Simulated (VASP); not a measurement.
# CaH8Cl2O4 (P2_1/c) in VASP: electric field gradients with r2SCAN

Aim: the electric field gradients of CaH8Cl2O4 with r2SCAN.

Everything below comes from runs of VASP 6.6.1. Logs are shortened: lines on timing, memory, paths and dates and some standing lists are left out, and cuts for length are marked.

### Step 1. The cell of the first run

It takes space group P2_1/c (No. 14, monoclinic). Conventional cell: a = 6.090 Å, b = 7.794 Å, c = 8.939 Å, α = 90.00°, β = 109.93°, γ = 90.00°. Ca (site symmetry -1) has 4 O at 2.35 to 2.36 Å and 2 Cl at 2.80 Å and 8 H at 3.01 to 3.06 Å within 3.1 Å. H (site symmetry 1) has 1 O at 0.99 Å within 1.3 Å. Within 1.3 Å of H (site symmetry 1) lie 1 O at 0.99 Å. Within 1.3 Å of H (site symmetry 1) lie 1 O at 0.99 Å. H (site symmetry 1) has 1 O at 0.99 Å within 1.3 Å. Within 2.9 Å of Cl (site symmetry 1) lie 4 H at 2.20 to 2.24 Å and 1 Ca at 2.80 Å. O (site symmetry 1) has 2 H at 0.99 Å within 1.3 Å. O (site symmetry 1) has 2 H at 0.99 Å within 1.3 Å.

### Step 2. Electric field gradients, r2SCAN

Contents of POSCAR:

```
CaH8Cl2O4
1.0
    6.0895410000      0.0000000000      0.0000000000
    0.0000000000      7.7940870000      0.0000000000
   -3.0466120000      0.0000000000      8.4034670000
Ca H Cl O
2 16 4 8
Direct
    0.0000000000      0.5000000000      0.5000000000
    0.0000000000      0.0000000000      0.0000000000
    0.1096840000      0.4399040000      0.1946120000
    0.8903160000      0.9399040000      0.3053880000
    0.8903160000      0.5600960000      0.8053880000
    0.1096840000      0.0600960000      0.6946120000
    0.9037760000      0.5715810000      0.1478920000
    0.0962240000      0.0715810000      0.3521080000
    0.0962240000      0.4284190000      0.8521080000
    0.9037760000      0.9284190000      0.6478920000
    0.5810900000      0.2716230000      0.4695350000
    0.4189100000      0.7716230000      0.0304650000
    0.4189100000      0.7283770000      0.5304650000
    0.5810900000      0.2283770000      0.9695350000
    0.4176750000      0.7984100000      0.2029890000
    0.5823250000      0.2984100000      0.2970110000
    0.4176750000      0.7015900000      0.7029890000
    0.5823250000      0.2015900000      0.7970110000
    0.7016550000      0.7839640000      0.4339710000
    0.2983450000      0.2839640000      0.0660290000
    0.2983450000      0.2160360000      0.5660290000
    0.7016550000      0.7160360000      0.9339710000
    0.0067710000      0.5048140000      0.2386600000
    0.9932290000      0.0048140000      0.2613400000
    0.9932290000      0.4951860000      0.7613400000
    0.0067710000      0.9951860000      0.7386600000
    0.6819930000      0.3087530000      0.4097160000
    0.3180070000      0.8087530000      0.0902840000
    0.3180070000      0.6912470000      0.5902840000
    0.6819930000      0.1912470000      0.9097160000
```

Contents of INCAR.step1:

```
SYSTEM = CaH8Cl2O4
  PREC = Accurate
  ENCUT = 910
  ISMEAR = -1
  SIGMA = 0.02
  LREAL = Auto
  LASPH = .TRUE.
  NELM = 120
  NBANDS = 77
  GGA = PE
  ALGO = Normal
  EDIFF = 1E-5
  LWAVE = .TRUE.
  LCHARG = .FALSE.
  GGA_COMPAT = .FALSE.
```

Contents of INCAR.step2:

```
SYSTEM = CaH8Cl2O4
  PREC = Accurate
  ENCUT = 910
  EDIFF = 1E-7
  ISMEAR = -1
  SIGMA = 0.02
  LREAL = Auto
  LASPH = .TRUE.
  NELM = 120
  ALGO = Normal
  ISIF = 2
  LWAVE = .FALSE.
  LCHARG = .FALSE.
  METAGGA = R2SCAN
  LMIXTAU = .TRUE.
  LEFG = .TRUE.
  NBANDS = 77
  ISTART = 1
  GGA_COMPAT = .FALSE.
```

Contents of KPOINTS:

```
Automatic mesh
0
G
  4 3 3
  0 0 0
```

Potentials or basis: VASP PAW PBE potentials, release 64 (Ca_sv, H_h, Cl, O_h).

Launch:

```sh
cat potpaw_PBE.64/Ca_sv/POTCAR potpaw_PBE.64/H_h/POTCAR potpaw_PBE.64/Cl/POTCAR potpaw_PBE.64/O_h/POTCAR > POTCAR
cp INCAR.step1 INCAR
mpirun -np 1 vasp_std > vasp.out
cp INCAR.step2 INCAR
mpirun -np 1 vasp_std > vasp.out
```

OUTCAR:

```text
SYSTEM = CaH8Cl2O4
   PREC = Accurate
   ENCUT = 910
   EDIFF = 1E-7
   ISMEAR = -1
   LREAL = Auto
   LASPH = .TRUE.
   NELM = 120
   ISIF = 2
   METAGGA = R2SCAN
   ISTART = 1

 ion  position               nearest neighbor table
   1  0.000  0.500  0.500-  19 2.80  21 2.80
   2  0.000  0.000  0.000-  20 2.80  22 2.80
   3  0.110  0.440  0.195-  23 0.99
   4  0.890  0.940  0.305-  24 0.99
   5  0.890  0.560  0.805-  25 0.99
   6  0.110  0.060  0.695-  26 0.99
   7  0.904  0.572  0.148-  23 0.99
   8  0.096  0.072  0.352-  24 0.99
[... 12 lines left out ...]
  21  0.298  0.216  0.566-   1 2.80
  22  0.702  0.716  0.934-   2 2.80
  23  0.007  0.505  0.239-   3 0.99   7 0.99
  24  0.993  0.005  0.261-   4 0.99   8 0.99
  25  0.993  0.495  0.761-   5 0.99   9 0.99
  26  0.007  0.995  0.739-   6 0.99  10 0.99
  27  0.682  0.309  0.410-  11 0.99  16 0.99
  28  0.318  0.809  0.090-  12 0.99  15 0.99
  29  0.318  0.691  0.590-  13 0.99  17 0.99
  30  0.682  0.191  0.910-  14 0.99  18 0.99

  LATTYP: Found a simple monoclinic cell.
 ALAT       =     6.0895410000
 B/A-ratio  =     1.2799137078
 C/A-ratio  =     1.4676690890
 COS(beta)  =    -0.3404702055

  Lattice vectors:

 A1 = (   6.0895410000,   0.0000000000,   0.0000000000)
 A2 = (   0.0000000000,  -7.7940870000,   0.0000000000)
 A3 = (  -3.0429290000,   0.0000000000,  -8.4034670000)

Analysis of symmetry for initial positions (statically):
=====================================================================
 Subroutine PRICEL returns:
 Original cell was already a primitive cell.

 Routine SETGRP: Setting up the symmetry group for a
 simple monoclinic supercell.

 Subroutine GETGRP returns: Found  4 space group operations
 (whereof  2 operations were pure point group operations)
 out of a pool of  4 trial point group operations.

The static configuration has the point symmetry S_2 .
 The point group associated with its full space group is C_2h.

Analysis of symmetry for dynamics (positions and initial velocities):
=====================================================================
 Subroutine PRICEL returns:
 Original cell was already a primitive cell.

 Routine SETGRP: Setting up the symmetry group for a
 simple monoclinic supercell.

 Subroutine GETGRP returns: Found  4 space group operations
 (whereof  2 operations were pure point group operations)
 out of a pool of  4 trial point group operations.

The dynamic configuration has the point symmetry S_2 .
 The point group associated with its full space group is C_2h.

 Subroutine INISYM returns: Found  4 space group operations
 (whereof  2 operations are pure point group operations),
 and found     1 'primitive' translations

----------------------------------------------------------------------------------------

                                     Primitive cell

  volume of cell :     398.8488

  direct lattice vectors                    reciprocal lattice vectors
     6.089541000  0.000000000  0.000000000     0.164215989  0.000000000  0.059535238
     0.000000000  7.794087000  0.000000000     0.000000000  0.128302391  0.000000000
    -3.046612000  0.000000000  8.403467000     0.000000000  0.000000000  0.118998504

  length of vectors
     6.089541000  7.794087000  8.938685714     0.174674943  0.128302391  0.118998504

  position of ions in fractional coordinates (direct lattice)
     0.000000000  0.500000000  0.500000000
     0.000000000  0.000000000  0.000000000
     0.109684000  0.439904000  0.194612000
     0.890316000  0.939904000  0.305388000
     0.890316000  0.560096000  0.805388000
     0.109684000  0.060096000  0.694612000
[... 22 lines left out ...]
     0.318007000  0.691247000  0.590284000
     0.681993000  0.191247000  0.909716000

  ion indices of the primitive-cell ions
   primitive index   ion index
                 1           1
                 2           2
                 3           3
                 4           4
                 5           5
                 6           6
[... 22 lines left out ...]
                29          29
[... 54 lines left out ...]
   ISTART =      1    job   : 0-new  1-cont  2-samecut
   ICHARG =      0    charge: 1-file 2-atom 10-const
   ISPIN  =      1    spin polarized calculation?
   LNONCOLLINEAR =      F non collinear calculations
   LSORBIT =      F    spin-orbit coupling
   LASPH  =      T    aspherical Exc in radial PAW
   ENCUT  =  910.0 eV  66.88 Ry    8.18 a.u.  14.98 19.17 21.99*2*pi/ulx,y,z
   NELM   =    120;   NELMIN=  2; NELMDL=  0     # of ELM steps
   EDIFF  = 0.1E-06   stopping-criterion for ELM
   LREAL  =      T    real-space projection
   EDIFFG = 0.1E-05   stopping-criterion for IOM
   NSW    =      0    number of steps for IOM
   IBRION =     -1    ionic relax: 0-MD 1-quasi-New 2-CG
   NFREE  =      0    steps in history (QN), initial steepest desc. (CG)
   ISIF   =      2    stress and relaxation
   ISYM   =      2    0-nonsym 1-usesym 2-fastsym
   POTIM  = 0.5000    time-step for ionic-motion
   TEBEG  =    0.0;   TEEND  =   0.0 temperature during run
   PSTRESS=    0.0 pullay stress
   NELECT =     112.0000    total number of electrons
   NUPDOWN=      -1.0000    fix difference up-down
   EMIN   =  10.00;   EMAX   =-10.00  energy-range for DOS
   EFERMI =   0.00;   METHOD = LEGACY
   ISMEAR =    -1;   SIGMA  =   0.02  broadening in eV -4-tet -1-fermi 0-gaus
   EFERMI_NEDOS =   21; number of points for ismear=-14 and -15
   IALGO  =     38    algorithm
   IMIX   =      4    mixing-type and parameters
     AMIX     =   0.40;   BMIX     =  1.00
     AMIX_MAG =   1.60;   BMIX_MAG =  1.00
  volume/ion in A,a.u.               =      13.29        89.72
  Fermi-wavevector in a.u.,A,eV,Ry     =   1.072041  2.025864 15.636794  1.149272
  Thomas-Fermi vector in A             =   2.207799
   LORBIT       =      0    0 simple, 1 ext, 2 COOP (PROOUT), +10 PAW based schemes
   METAGGA = R2SCAN    functional components
   LHFCALC =     F    Hartree Fock is set to
   AEXX    =    0.0000 exact exchange contribution
   IVDW    =     0    specifies the selected vdW correction
   LEPSILON=     F    determine dielectric tensor
   LRPA    =     F    only Hartree local field effects (RPA)
 non-spin polarized calculation
  energy-cutoff  :      910.00
  volume of cell :      398.85
 maximum number of plane-waves:     24892
   NGX = 29   NGY = 39   NGZ = 43

 number of electron     111.9999997 magnetization

 Free energy of the ion-electron system (eV)
  ---------------------------------------------------
  ext. energy  EPLUGINS =         0.00000000
  ---------------------------------------------------
  free energy    TOTEN  =      -183.29127216 eV

  energy without entropy =     -183.29127216  energy(sigma->0) =     -183.29127216

 E-fermi :  -2.3065     XC(G=0):  -7.8689

 val. band max:       -2.7882139661   @ k =   0.2500   0.0000   0.0000
 cond. band min:       3.1332939801   @ k =   0.0000   0.0000   0.0000
 fundamental gap:      5.9215079462
 Fermi energy:        -2.3065144024

 k-point     1 :       0.0000    0.0000    0.0000
  band No.  band energies     occupation
      1     -41.5792      2.00000
      2     -41.5792      2.00000
      3     -22.6100      2.00000
      4     -22.5845      2.00000
      5     -22.5231      2.00000
      6     -22.5128      2.00000
[... 983 lines left out ...]
     67       6.0742      0.00000
     68       6.3911      0.00000
 [bands above 68 left out]

------------------------ aborting loop because EDIFF is reached ----------------------------------------

  FORCE on cell =-STRESS in cart. coord.  units (eV):
  Direction    XX          YY          ZZ          XY          YZ          ZX
  --------------------------------------------------------------------------------------
  -------------------------------------------------------------------------------------
  Total       -4.8163842     -3.4457272     -5.6615798      0.0000000      0.0000000      0.3152128
  in kB      -19.3474352    -13.8415005    -22.7425893      0.0000000      0.0000000      1.2662112
  external PRESSURE =     -18.6438417 kB  Pullay stress =       0.0000000 kB

 VOLUME and BASIS-vectors are now :
 -----------------------------------------------------------------------------
  energy-cutoff  :      910.00
  volume of cell :      398.85
      direct lattice vectors                 reciprocal lattice vectors
     6.089541000  0.000000000  0.000000000     0.164215989  0.000000000  0.059535238
     0.000000000  7.794087000  0.000000000     0.000000000  0.128302391  0.000000000
    -3.046612000  0.000000000  8.403467000     0.000000000  0.000000000  0.118998504

 POSITION                                       TOTAL-FORCE (eV/Angst)
 -----------------------------------------------------------------------------------
     -1.52331      3.89704      4.20173         0.000000     -0.000000     -0.000000
      0.00000      0.00000      0.00000         0.000000     -0.000000     -0.000000
      0.07502      3.42865      1.63542        -0.404930      0.271883      0.153003
      4.49122      7.32569      2.56632         0.404930      0.271883     -0.153003
      2.96791      4.36544      6.76805         0.404930     -0.271883     -0.153003
     -1.44829      0.46839      5.83715        -0.404930     -0.271883      0.153003
[... 22 lines left out ...]
      0.13815      5.38764      4.96043         0.457274      0.135095      0.181961
      1.38147      1.49060      7.64477        -0.457274      0.135095     -0.181961
 -----------------------------------------------------------------------------------
    total drift:                               -0.000000      0.000000      0.000000

  FREE ENERGIE OF THE ION-ELECTRON SYSTEM (eV)
  ---------------------------------------------------
  free  energy   TOTEN  =      -183.2912721581 eV

  energy  without entropy=     -183.2912721581  energy(sigma->0) =     -183.29127216

 Electric field gradients (V/A^2)
---------------------------------------------------------------------
 ion       V_xx      V_yy      V_zz      V_xy      V_xz      V_yz
---------------------------------------------------------------------
   1       1.517    10.298   -11.815   -20.557     2.437   -10.847
   2       1.517    10.298   -11.815    20.557     2.437    10.847
   3      12.973    -4.142    -8.831   -22.052   -14.033     8.132
   4      12.973    -4.142    -8.831    22.052   -14.033    -8.132
   5      12.973    -4.142    -8.831   -22.052   -14.033     8.132
   6      12.973    -4.142    -8.831    22.052   -14.033    -8.132
[... 22 lines left out ...]
  29       8.725  -122.055   113.329    62.460   -34.915   -13.582
  30       8.725  -122.055   113.329   -62.460   -34.915    13.582
---------------------------------------------------------------------

 Electric field gradients after diagonalization (V/A^2)
 (convention: |V_zz| > |V_xx| > |V_yy|)
----------------------------------------------------------------------
 ion       V_xx      V_yy      V_zz     asymmetry (V_yy - V_xx)/ V_zz
----------------------------------------------------------------------
   1     -19.495    -9.877    29.372       0.327
   2     -19.495    -9.877    29.372       0.327
   3     -19.524   -14.635    34.159       0.143
   4     -19.524   -14.635    34.159       0.143
   5     -19.524   -14.635    34.159       0.143
   6     -19.524   -14.635    34.159       0.143
[... 22 lines left out ...]
  29     128.192    18.901  -147.093       0.743
  30     128.192    18.901  -147.093       0.743
----------------------------------------------------------------------

           NMR quadrupolar parameters

 Cq : quadrupolar parameter    Cq=e*Q*V_zz/h
 eta: asymmetry parameters     (V_yy - V_xx)/ V_zz
 Q  : nuclear electric quadrupole moment in mb (millibarn)
----------------------------------------------------------------------
 ion       Cq(MHz)       eta       Q (mb)
----------------------------------------------------------------------
   1       0.071       0.327       1.000
   2       0.071       0.327       1.000
   3       0.083       0.143       1.000
   4       0.083       0.143       1.000
   5       0.083       0.143       1.000
   6       0.083       0.143       1.000
[... 22 lines left out ...]
  29      -0.356       0.743       1.000
  30      -0.356       0.743       1.000
----------------------------------------------------------------------
```

Run time: 1.9 h. Hardware: 1 thread of Intel Xeon Platinum 8259CL at 2.50GHz (Skylake/Cascade Lake), shared host; peak memory 1.4 GiB.

What came out:

- Free energy: -183.2913 eV
- Pressure: -1.9 GPa
- Largest force: 0.545 eV/Å
- Band gap on the k mesh: 5.92 eV (least direct gap 5.95 eV)
- Largest electric field gradient by atom: Ca +29.4; H +34.2, +33.4, +34.3, +34.0 (each value once); Cl -13.4; O -147.8, -147.1 (each value once) V/Å²

Forces in eV/Å, atoms in the order of the input:
```
Ca   0.000  0.000  0.000
Ca   0.000  0.000  0.000
H   -0.405  0.272  0.153
H    0.405  0.272 -0.153
H    0.405 -0.272 -0.153
H   -0.405 -0.272  0.153
H    0.225 -0.283  0.376
H   -0.225 -0.283 -0.376
H   -0.225  0.283 -0.376
H    0.225  0.283  0.376
H    0.396  0.167 -0.283
H   -0.396  0.167  0.283
H   -0.396 -0.167  0.283
H    0.396 -0.167 -0.283
H   -0.113  0.026 -0.533
H    0.113  0.026  0.533
H   -0.113 -0.026 -0.533
H    0.113 -0.026  0.533
Cl   0.040 -0.067  0.013
Cl  -0.040 -0.067 -0.013
Cl  -0.040  0.067 -0.013
Cl   0.040  0.067  0.013
O    0.168  0.007 -0.489
O   -0.168  0.007  0.489
O   -0.168 -0.007  0.489
O    0.168 -0.007 -0.489
O   -0.457 -0.135 -0.182
O    0.457 -0.135  0.182
O    0.457  0.135  0.182
O   -0.457  0.135 -0.182
```

Electric field gradients, principal values (V/Å²):
| atom | least | middle | greatest (by size) |
| --- | --- | --- | --- |
| 1 Ca | -9.877 | -19.495 | 29.372 |
| 2 Ca | -9.877 | -19.495 | 29.372 |
| 3 H | -14.635 | -19.524 | 34.159 |
| 4 H | -14.635 | -19.524 | 34.159 |
| 5 H | -14.635 | -19.524 | 34.159 |
| 6 H | -14.635 | -19.524 | 34.159 |
| 7 H | -14.257 | -19.155 | 33.411 |
| 8 H | -14.257 | -19.155 | 33.411 |
| 9 H | -14.257 | -19.155 | 33.411 |
| 10 H | -14.257 | -19.155 | 33.411 |
| 11 H | -14.710 | -19.580 | 34.290 |
| 12 H | -14.710 | -19.580 | 34.290 |
| 13 H | -14.710 | -19.580 | 34.290 |
| 14 H | -14.710 | -19.580 | 34.290 |
| 15 H | -14.600 | -19.400 | 34.000 |
| 16 H | -14.600 | -19.400 | 34.000 |
| 17 H | -14.600 | -19.400 | 34.000 |
| 18 H | -14.600 | -19.400 | 34.000 |
| 19 Cl | 5.171 | 8.262 | -13.433 |
| 20 Cl | 5.171 | 8.262 | -13.433 |
| 21 Cl | 5.171 | 8.262 | -13.433 |
| 22 Cl | 5.171 | 8.262 | -13.433 |
| 23 O | 19.883 | 127.928 | -147.811 |
| 24 O | 19.883 | 127.928 | -147.811 |
| 25 O | 19.883 | 127.928 | -147.811 |
| 26 O | 19.883 | 127.928 | -147.811 |
| 27 O | 18.901 | 128.192 | -147.093 |
| 28 O | 18.901 | 128.192 | -147.093 |
| 29 O | 18.901 | 128.192 | -147.093 |
| 30 O | 18.901 | 128.192 | -147.093 |

Caveat: without QUAD_EFG the Cq values of the log hold for a quadrupole moment of 1 mb, not for the nuclei; the PAW data sets were made with another functional, which shifts forces and pressure a little.
